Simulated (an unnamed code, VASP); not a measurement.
# Li27F26 (V_F): VASP beside the unnamed code, part 2 of 2

One calculation is typed for both programs; each brings its own data sets. How far apart do they land? Of the first pair: The structure shown is the start of the unnamed-code relaxation below; VASP solves that cell, so the two are compared at the walk's first step.

VASP 6.6.1 and the unnamed code.

So far. Step 3 (VASP: single point, HSE06, start cell, pair 1): The run ends at a pressure of -2.54 GPa, with forces up to 0.025 eV/Å.

### 5. The unnamed code: relaxation, HSE06

This run makes the geometry at which the two programs are then compared.

The structure compared here is the end of the unnamed-code relaxation.

This is the run of step 2 again, met here at its other cell.

### 6. VASP: single point, HSE06, relaxed atoms in a fixed cell, pair 2

The same cell, functional and mesh now go to VASP, with its own data sets.

The run reads the wave functions of an earlier VASP run, which isn't shown here.

Contents of INCAR:

```
SYSTEM = Li27F26
PREC = Accurate
ENCUT = 650
EDIFF = 1E-06
NELM = 100
ISMEAR = 0
SIGMA = 0.01
LREAL = Auto
ALGO = Normal
LHFCALC = .TRUE.
AEXX = 0.25
GGA = PE
HFSCREEN = 0.208
LASPH = .TRUE.
NELECT = 262
NBANDS = 168
PRECFOCK = Fast
LORBIT = 11
LWAVE = .FALSE.
LCHARG = .FALSE.
ISIF = 2
```

Contents of POSCAR:

```
Li27F26
1.0
    0.0000000000      6.0098815500      6.0098815500
    6.0098815500      0.0000000000      6.0098815500
    6.0098815500      6.0098815500      0.0000000000
Li F
27 26
Direct
    0.0002918654      0.9993996239      0.0009228088
    0.0002746482      0.9994311951      0.3339153031
    0.0002544735      0.9994036077      0.6679344334
    0.0002887334      0.3323605682      0.0009574759
    0.0009669632      0.3325438865      0.3340176439
    0.0002371671      0.3323672305      0.6679852579
    0.0002656012      0.6664507529      0.0008843245
    0.0002647153      0.6664878656      0.3338498099
    0.9995766088      0.6662674253      0.6678495885
    0.3332648883      0.9993909157      0.0009734999
    0.3333999284      0.0001013334      0.3340274429
    0.3331821465      0.9994113747      0.6680015316
    0.3333820360      0.3325230491      0.0016052478
    0.3333711195      0.3325129433      0.3340398073
    0.3168089000      0.3158963040      0.6843886894
    0.3332114332      0.6664682326      0.0009414274
    0.3167691627      0.6828444963      0.3175128355
    0.3168027570      0.6828788579      0.6843814633
    0.6673347291      0.9994042824      0.0009035619
    0.6673457439      0.9994030067      0.3338681896
    0.6671722700      0.9986696429      0.6678402769
    0.6673439060      0.3323261698      0.0009348085
    0.6836987086      0.3159133099      0.3175159655
    0.6837241822      0.3159307553      0.6843748813
    0.6671714130      0.6662665429      0.0002599521
    0.6837343117      0.6828708350      0.3174629936
    0.6671407013      0.6663050669      0.6678030726
    0.1666022778      0.1657287922      0.1672871056
    0.1666132499      0.1657466892      0.5019335715
    0.1646373977      0.1637693051      0.8365693547
    0.1665904088      0.5003936948      0.1672945798
    0.1739185469      0.4993945194      0.5009709226
    0.1738333102      0.4993984366      0.8273550387
    0.1646290900      0.8350122397      0.1653490870
    0.1738689346      0.8257705610      0.5009555076
    0.1646237449      0.8350194577      0.8365473580
    0.5012542709      0.1657491590      0.1672710062
    0.5002733612      0.1730587541      0.5009416822
    0.5002561197      0.1730290118      0.8272914025
    0.5002400374      0.4994055709      0.1746166298
    0.5002373875      0.4993901427      0.8272414674
    0.5002576352      0.8257841058      0.1745516192
    0.5002531422      0.8257351921      0.5009067142
    0.4992428675      0.8330448432      0.8345904324
    0.8358753202      0.1637808540      0.1653454899
    0.8266514004      0.1729942155      0.5009621742
    0.8358618874      0.1637748616      0.8365608863
    0.8266146633      0.4993902409      0.1745872650
    0.8265994218      0.4993935107      0.5009228261
    0.8338968808      0.4983865231      0.8346088191
    0.8358886986      0.8350226813      0.1653022651
    0.8338973387      0.8330481057      0.4999502010
    0.8339022670      0.8330394583      0.8346085943
```

Contents of KPOINTS:

```
Automatic mesh
0
Gamma
1 1 1
0 0 0
```

The projector-augmented-wave data sets are Li_sv and F (PBE family, release 64).

Run with:

```
$ export OMP_NUM_THREADS=3
$ mpirun -np 1 vasp_gam
```

Output:

```text
[... set-up lines as in an earlier step ...]
 entering main loop
       N       E                     dE             d eps       ncg     rms          rms(c)
DAV:   1    -0.302392660717E+03   -0.30239E+03   -0.44747E+00   368   0.840E+00    0.154E+00
DAV:   2    -0.302426298194E+03   -0.33637E-01   -0.48626E-01   472   0.187E+00    0.955E-01
DAV:   3    -0.302411499280E+03    0.14799E-01   -0.39628E-02   432   0.590E-01    0.617E-01
DAV:   4    -0.302408835425E+03    0.26639E-02   -0.43447E-03   432   0.157E-01    0.406E-01
[...]
DAV:   8    -0.302406910313E+03    0.32054E-04   -0.22367E-05   416   0.168E-02    0.443E-02
DAV:   9    -0.302406904957E+03    0.53561E-05   -0.90080E-06   392   0.111E-02    0.268E-02
DAV:  10    -0.302406905907E+03   -0.95008E-06   -0.34494E-06   320   0.743E-03
   1 F= -.30240691E+03 E0= -.30240691E+03  d E =-.598119E-96
```

Parts of OUTCAR (step 6):

```text
  Total       -6.8790117     -6.8977149     -6.8562000      0.0928266      0.1218251      0.1080672
  in kB      -25.3868549    -25.4558785    -25.3026686      0.3425747      0.4495931      0.3988198
  external PRESSURE =     -25.3818006 kB  Pullay stress =       0.0000000 kB

 POSITION                                       TOTAL-FORCE (eV/Angst)
 -----------------------------------------------------------------------------------
      6.01182      0.00730      6.00803        -0.001017     -0.004856      0.001134
      8.01325      2.00844      6.00811        -0.000362     -0.005936      0.000548
     10.02050      4.01574      6.00783        -0.000442     -0.001062      0.000851
      2.00320      0.00749      1.99918        -0.000241     -0.003845      0.001144
      4.00596      2.01322      2.00436         0.002814     -0.004771     -0.003489
      6.01200      4.01594      1.99891        -0.000717     -0.001503      0.000905
      4.01060      0.00691      4.00689        -0.001371     -0.003034     -0.000336
      6.01191      2.00799      4.00710        -0.001989     -0.004290     -0.002009
      8.01789     10.02103     10.01153        -0.005860     -0.000213      0.005394
      6.01207      2.00873      8.00910        -0.002100     -0.004483      0.002384
      2.00807      4.01116      2.00430        -0.007247     -0.000616     -0.004177
     10.02095      6.01700      8.00873        -0.002663     -0.002328      0.002208
      2.00807      2.01323      4.00201        -0.004469     -0.003883      0.004444
      4.00590      4.01106      4.00188         0.003042     -0.000972      0.006869
[...]
-----------------------------------------------------------------------------------
    total drift:                               -0.030038     -0.120954      0.029005

  FREE ENERGIE OF THE ION-ELECTRON SYSTEM (eV)
  ---------------------------------------------------
  free  energy   TOTEN  =      -302.4069059071 eV

  energy  without entropy=     -302.4069059071  energy(sigma->0) =     -302.40690591

[... 1 part as in an earlier step ...]

[... 2 further parts left out ...]
[key lines of the parts left out:]
E-fermi :  -2.5969
```

The run ends at a pressure of -2.54 GPa, with forces up to 0.011 eV/Å.

### 7. Side by side

Compared:

| quantity | unnamed code | VASP | difference |
| --- | --- | --- | --- |
| gap on the k mesh (eV) | 9.402 | 9.396 | +0.005 |

The largest component of a force difference here is 33 meV/Å. A gap on the mesh is an upper bound, since the band edges may lie between its points. The cell carries a charge of +1 e against a uniform background, so its pressure also hangs on how the neutralising background is counted, and in a defect's cell a gap may be the spacing between its levels.

### 8. Results

* r.m.s. force difference (single point, HSE06, start cell, pair 1): 6.6 meV/Å
* difference in gap on the k mesh (single point, HSE06, relaxed atoms in a fixed cell, pair 2): 0.0054 eV
* r.m.s. force difference (single point, HSE06, relaxed atoms in a fixed cell, pair 2): 6.6 meV/Å

**Reading.** The r.m.s. force difference is 6.6 meV/Å (single point, HSE06, relaxed atoms in a fixed cell, pair 2), within the 12 meV/Å picked in this series as the mark of a large difference. How closely two codes agree says nothing of how well the functional describes the real material.

[Lines on the potential files, build, host, timing and source positions are cut from VASP's logs without a mark.]

[Logs are printed without paths, hosts, clocks, repeated set-up lines and the standing remarks that a program may print on its own settings, such as how far it seeks lower states.]

[Hosts, paths, dates, database ids (printed as entryN), source tags and the programs' standing remarks are cut or masked in the printed files.]

[VASP runs that did not converge can be left out without a line of their own.]
